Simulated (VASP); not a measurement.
# Zr4CuSi8 in VASP: single point with PBEsol

Aim: the single point of Zr4CuSi8 with PBEsol.

Everything below comes from runs of VASP 6.6.1. Logs are shortened: lines on timing, memory, paths and dates and some standing lists are left out, and cuts for length are marked.

## (1) The cell of the first run

The cell holds a slab with vacuum, 13 atoms: a = 3.657 Å, b = 3.674 Å, c = 31.453 Å, α = 90.00°, β = 90.00°, γ = 90.00°.

## (2) Single point, PBEsol

INCAR reads:

```
SYSTEM = Zr4CuSi8
ALGO = Normal
DIPOL = 0.5 0.5 0.483
EDIFF = 1E-6
ENCUT = 520
GGA = PS
IDIPOL = 3
ISIF = 2
ISMEAR = 0
LASPH = .True.
LCHARG = .False.
LDIPOL = .True.
LREAL = .False.
LWAVE = .False.
NBANDS = 58
NELM = 80
PREC = Accurate
SIGMA = 0.1
```

KPOINTS reads:

```
k-points
0
Gamma
  8 8 1
  0 0 0
```

POSCAR reads:

```
Zr4CuSi8
1.0
    3.6567655760      0.0000000000      0.0000000000
    0.0000000000      3.6742585516      0.0000000000
    0.0000000000      0.0000000000     31.4530958512
Si Zr Cu
8 4 1
Direct
    0.2500000000      0.5000000000      0.2702436683
    0.7500000000      0.0000000000      0.2704583515
    0.2500000000      0.0000000000      0.3611375860
    0.7500000000      0.0000000000      0.4111138192
    0.2501723936     -0.0000957542      0.5019618630
    0.7499934772      0.4997634115      0.5019844041
    0.2500500981      0.4995663256      0.5939069203
    0.7497174109      0.4988561507      0.6421060726
    0.7500000000      0.5000000000      0.3376312044
    0.2500000000      0.5000000000      0.4346202008
    0.7503343892     -0.0004681638      0.5690380214
    0.2493509374     -0.0010236018      0.6661414673
    0.7463175397      0.5002019058      0.7129979766
```

Potentials or basis: VASP PAW PBE potentials, release 64 (Si, Zr_sv, Cu).

Command:

```sh
> cat potpaw_PBE.64/Si/POTCAR potpaw_PBE.64/Zr_sv/POTCAR potpaw_PBE.64/Cu/POTCAR > POTCAR
> mpirun -np 1 vasp_std > vasp.out
```

OUTCAR:

```text
SYSTEM = Zr4CuSi8
   EDIFF = 1E-6
   ENCUT = 520
   GGA = PS
   ISIF = 2
   ISMEAR = 0
   LASPH = .True.
   LREAL = .False.
   NELM = 80
   PREC = Accurate

 ion  position               nearest neighbor table
   1  0.250  0.500  0.270-   2 2.59   2 2.59   2 2.59   2 2.59   9 2.80   9 2.80
   2  0.750  0.000  0.270-   1 2.59   1 2.59   1 2.59   1 2.59   9 2.80   9 2.80
   3  0.250  0.000  0.361-   4 2.41   4 2.41   9 2.70   9 2.70   9 2.70   9 2.70  10 2.95  10 2.95

   4  0.750  0.000  0.411-   3 2.41   3 2.41  10 2.70  10 2.70  10 2.70  10 2.70   9 2.95   9 2.95

   5  0.250  1.000  0.502-   6 2.59   6 2.59   6 2.59   6 2.59  11 2.79  11 2.79  10 2.80  10 2.80
[... 5 lines left out ...]
   8  0.750  0.499  0.642-  13 2.23   7 2.37   7 2.38  12 2.70  12 2.70  12 2.70  12 2.70  11 2.94
                            11 2.94
   9  0.750  0.500  0.338-   3 2.70   3 2.70   3 2.70   3 2.70   1 2.80   1 2.80   2 2.80   2 2.80
                             4 2.95   4 2.95  10 3.56  10 3.56
  10  0.250  0.500  0.435-   4 2.70   4 2.70   4 2.70   4 2.70   6 2.80   6 2.80   5 2.80   5 2.80
                             3 2.95   3 2.95   9 3.56   9 3.56
  11  0.750  1.000  0.569-   7 2.71   7 2.71   7 2.71   7 2.71   5 2.79   5 2.79   6 2.80   6 2.80
                             8 2.94   8 2.94  12 3.56  12 3.56
  12  0.249  0.999  0.666-   8 2.70   8 2.70   8 2.70   8 2.70   7 2.92   7 2.92  13 2.97  13 2.98
                            13 2.99  13 2.99  11 3.56  11 3.56
  13  0.746  0.500  0.713-   8 2.23  12 2.97  12 2.98  12 2.99  12 2.99

  LATTYP: Found a simple orthorhombic cell.
 ALAT       =     3.6567655760
 B/A-ratio  =     1.0047837290
 C/A-ratio  =     8.6013432356

  Lattice vectors:

 A1 = (   3.6567655760,   0.0000000000,   0.0000000000)
 A2 = (   0.0000000000,   3.6742585516,   0.0000000000)
 A3 = (   0.0000000000,   0.0000000000,  31.4530958512)

Analysis of symmetry for initial positions (statically):
=====================================================================
 Subroutine PRICEL returns:
 Original cell was already a primitive cell.

 Routine SETGRP: Setting up the symmetry group for a
 simple orthorhombic supercell.

 Subroutine GETGRP returns: Found  1 space group operations
 (whereof  1 operations were pure point group operations)
 out of a pool of  8 trial point group operations.

The static configuration has the point symmetry C_1 .

Analysis of symmetry for dynamics (positions and initial velocities):
=====================================================================
 Subroutine PRICEL returns:
 Original cell was already a primitive cell.

 Routine SETGRP: Setting up the symmetry group for a
 simple orthorhombic supercell.

 Subroutine GETGRP returns: Found  1 space group operations
 (whereof  1 operations were pure point group operations)
 out of a pool of  8 trial point group operations.

The dynamic configuration has the point symmetry C_1 .

 Subroutine INISYM returns: Found  1 space group operations
 (whereof  1 operations are pure point group operations),
 and found     1 'primitive' translations

----------------------------------------------------------------------------------------

                                     Primitive cell

  volume of cell :     422.6007

  direct lattice vectors                    reciprocal lattice vectors
     3.656765576  0.000000000  0.000000000     0.273465711  0.000000000  0.000000000
     0.000000000  3.674258552  0.000000000     0.000000000  0.272163754  0.000000000
     0.000000000  0.000000000 31.453095851     0.000000000  0.000000000  0.031793373

  length of vectors
     3.656765576  3.674258552 31.453095851     0.273465711  0.272163754  0.031793373

  position of ions in fractional coordinates (direct lattice)
     0.250000000  0.500000000  0.270243668
     0.750000000  0.000000000  0.270458351
     0.250000000  0.000000000  0.361137586
     0.750000000  0.000000000  0.411113819
     0.250172394  0.999904246  0.501961863
     0.749993477  0.499763411  0.501984404
     0.250050098  0.499566326  0.593906920
     0.749717411  0.498856151  0.642106073
     0.750000000  0.500000000  0.337631204
     0.250000000  0.500000000  0.434620201
     0.750334389  0.999531836  0.569038021
     0.249350937  0.998976398  0.666141467
     0.746317540  0.500201906  0.712997977
[... 37 lines left out ...]

 Subroutine IBZKPT returns following result:
 ===========================================

 Found     34 irreducible k-points:

 Following reciprocal coordinates:
            Coordinates               Weight
  0.000000  0.000000  0.000000      1.000000
  0.125000  0.000000  0.000000      2.000000
  0.250000  0.000000  0.000000      2.000000
  0.375000  0.000000  0.000000      2.000000
  0.500000  0.000000  0.000000      1.000000
  0.000000  0.125000  0.000000      2.000000
[... 16 lines left out ...]
  0.125000  0.375000  0.000000      2.000000
  0.125000 -0.375000  0.000000      2.000000
 [... further k-points ...]
   k-points           NKPTS =     34   k-points in BZ     NKDIM =     34   number of bands    NBANDS=     58
   number of dos      NEDOS =    301   number of ions     NIONS =     13
   total plane-waves  NPLWV = 188160
   dimension x,y,z NGX =    28 NGY =   28 NGZ =  240
   dimension x,y,z NGXF=    56 NGYF=   56 NGZF=  480
   ions per type =               8   4   1
   NGX,Y,Z   is equivalent  to a cutoff of  12.73, 12.67, 12.69 a.u.
   NGXF,Y,Z  is equivalent  to a cutoff of  25.46, 25.34, 25.37 a.u.
 SYSTEM =  Zr4CuSi8
   PREC   = accura    normal or accurate (medium, high low for compatibility)
   ISTART =      0    job   : 0-new  1-cont  2-samecut
   ICHARG =      2    charge: 1-file 2-atom 10-const
   ISPIN  =      1    spin polarized calculation?
   LNONCOLLINEAR =      F non collinear calculations
   LSORBIT =      F    spin-orbit coupling
   LASPH  =      T    aspherical Exc in radial PAW
   ENCUT  =  520.0 eV  38.22 Ry    6.18 a.u.   6.80  6.83 58.48*2*pi/ulx,y,z
   NELM   =     80;   NELMIN=  2; NELMDL= -5     # of ELM steps
   EDIFF  = 0.1E-05   stopping-criterion for ELM
   LREAL  =      F    real-space projection
   EDIFFG = 0.1E-04   stopping-criterion for IOM
   NSW    =      0    number of steps for IOM
   IBRION =     -1    ionic relax: 0-MD 1-quasi-New 2-CG
   NFREE  =      0    steps in history (QN), initial steepest desc. (CG)
   ISIF   =      2    stress and relaxation
   ISYM   =      2    0-nonsym 1-usesym 2-fastsym
   POTIM  = 0.5000    time-step for ionic-motion
   TEBEG  =    0.0;   TEEND  =   0.0 temperature during run
   PSTRESS=    0.0 pullay stress
   NELECT =      91.0000    total number of electrons
   NUPDOWN=      -1.0000    fix difference up-down
   EMIN   =  10.00;   EMAX   =-10.00  energy-range for DOS
   EFERMI =   0.00;   METHOD = LEGACY
   ISMEAR =     0;   SIGMA  =   0.10  broadening in eV -4-tet -1-fermi 0-gaus
   EFERMI_NEDOS =   21; number of points for ismear=-14 and -15
   IALGO  =     38    algorithm
   IMIX   =      4    mixing-type and parameters
     AMIX     =   0.40;   BMIX     =  1.00
     AMIX_MAG =   1.60;   BMIX_MAG =  1.00
  volume/ion in A,a.u.               =      32.51       219.37
  Fermi-wavevector in a.u.,A,eV,Ry     =   0.981247  1.854289 13.100323  0.962847
  Thomas-Fermi vector in A             =   2.112240
   LORBIT       =      0    0 simple, 1 ext, 2 COOP (PROOUT), +10 PAW based schemes
   GGA     = PS    functional components
   LHFCALC =     F    Hartree Fock is set to
   AEXX    =    0.0000 exact exchange contribution
   IVDW    =     0    specifies the selected vdW correction
   LEPSILON=     F    determine dielectric tensor
   LRPA    =     F    only Hartree local field effects (RPA)
 non-spin polarized calculation
 Gauss-broadening in eV      SIGMA  =   0.10
  energy-cutoff  :      520.00
  volume of cell :      422.60
 maximum number of plane-waves:     11452
 NGX is ok and might be reduce to    28
   NGX = 13   NGY = 13   NGZ =117

 dipolmoment           0.000000      0.000000      0.034405 electrons x Angstroem

 number of electron      91.0000006 magnetization

 dipolmoment           0.000000      0.000000     -0.048780 electrons x Angstroem

 Free energy of the ion-electron system (eV)
  ---------------------------------------------------
  ext. energy  EPLUGINS =         0.00000000
  ---------------------------------------------------
  free energy    TOTEN  =       -91.56883458 eV

  energy without entropy =      -91.53083236  energy(sigma->0) =      -91.54983347

 E-fermi :   2.4008     XC(G=0):  -6.2912

 val. band max:        2.3945044365   @ k =   0.1250  -0.3750   0.0000
 cond. band min:       2.4086032164   @ k =   0.3750   0.1250   0.0000
 fundamental gap:      0.0140987799
 Fermi energy:         2.4007862438

 k-point     1 :       0.0000    0.0000    0.0000
  band No.  band energies     occupation
      1     -46.4660      2.00000
      2     -46.0498      2.00000
      3     -46.0346      2.00000
      4     -45.9361      2.00000
      5     -24.6650      2.00000
      6     -24.5004      2.00000
[... 1429 lines left out ...]
     56       5.0066      0.00000
     57       5.0738      0.00000

 [... further k-points ...]

 [bands above 57 left out]

------------------------ aborting loop because EDIFF is reached ----------------------------------------

 vacuum level on the upper side and lower side of the slab       (xc-potential included)        -0.331         0.315

  FORCE on cell =-STRESS in cart. coord.  units (eV):
  Direction    XX          YY          ZZ          XY          YZ          ZX
  --------------------------------------------------------------------------------------
  -------------------------------------------------------------------------------------
  Total       -3.2535354     -3.5646085      1.0800798     -0.0003532      0.0278624      0.0247815
  in kB      -12.3349073    -13.5142573      4.0948330     -0.0013390      0.1056327      0.0939524
  external PRESSURE =      -7.2514439 kB  Pullay stress =       0.0000000 kB

 VOLUME and BASIS-vectors are now :
 -----------------------------------------------------------------------------
  energy-cutoff  :      520.00
  volume of cell :      422.60
      direct lattice vectors                 reciprocal lattice vectors
     3.656765576  0.000000000  0.000000000     0.273465711  0.000000000  0.000000000
     0.000000000  3.674258552  0.000000000     0.000000000  0.272163754  0.000000000
     0.000000000  0.000000000 31.453095851     0.000000000  0.000000000  0.031793373

 POSITION                                       TOTAL-FORCE (eV/Angst)
 -----------------------------------------------------------------------------------
      0.91419      1.83713      8.50000         0.000218     -0.000021     -0.170234
      2.74257      0.00000      8.50675        -0.000284      0.000104     -0.257380
      0.91419      0.00000     11.35890        -0.000161     -0.000048     -0.411935
      2.74257      0.00000     12.93080         0.000133     -0.000096      0.007002
      0.91482      3.67391     15.78825        -0.001089     -0.001952     -0.000291
      2.74255      1.83626     15.78896         0.002420      0.000332      0.003814
      0.91437      1.83554     18.68021         0.000059     -0.004110      0.002522
      2.74154      1.83293     20.19622        -0.001415      0.005500     -0.013751
      2.74257      1.83713     10.61955        -0.000327     -0.000119      0.732224
      0.91419      1.83713     13.67015         0.001379     -0.002725      0.071305
      2.74380      3.67254     17.89801        -0.010449      0.000778      0.002498
      0.91182      3.67050     20.95221         0.000985      0.005946     -0.017321
      2.72911      1.83787     22.42599         0.008530     -0.003588      0.051548
 -----------------------------------------------------------------------------------
    total drift:                                0.001166     -0.000097     -0.002063

  FREE ENERGIE OF THE ION-ELECTRON SYSTEM (eV)
  ---------------------------------------------------
  free  energy   TOTEN  =       -91.5688345849 eV

  energy  without entropy=      -91.5308323599  energy(sigma->0) =      -91.54983347

 vacuum level on the upper side and lower side of the slab         7.011         7.669
```

Run time: 71 min. Hardware: 1 thread of Intel Xeon 8259CL, shared host; peak memory 0.89 GiB.

Results:

```
Free energy            : -91.5688 eV
Largest force          : 0.732 eV/Å
Band gap on the k mesh : zero (an odd number of electrons rules out a gap without spin polarisation)
```

Forces in eV/Å, atoms in the order of the input:
```
Si   0.000  0.000 -0.170
Si   0.000  0.000 -0.257
Si   0.000  0.000 -0.412
Si   0.000  0.000  0.007
Si  -0.001 -0.002  0.000
Si   0.002  0.000  0.004
Si   0.000 -0.004  0.003
Si  -0.001  0.005 -0.014
Zr   0.000  0.000  0.732
Zr   0.001 -0.003  0.071
Zr  -0.010  0.001  0.002
Zr   0.001  0.006 -0.017
Cu   0.009 -0.004  0.052
```

Levels at points of the mesh, in eV from the Fermi level:
```
           k point  band 43  band 44  band 45  band 46  band 47  band 48
(0.00, 0.00, 0.00)    -1.31    -1.08     0.09     0.30     1.18     1.24
(0.50, 0.00, 0.00)    -0.44    -0.11    -0.03     0.23     0.48     0.51
(0.00, 0.50, 0.00)    -0.55    -0.44    -0.40     0.01     0.24     0.56
(0.50, 0.50, 0.00)    -2.05    -0.34    -0.32    -0.05     0.01     1.75
```

Caveat: the PAW data sets were made with another functional, which shifts forces and pressure a little; an odd number of electrons without spin polarisation forces a metal; a magnetic or distorted state may lie lower.
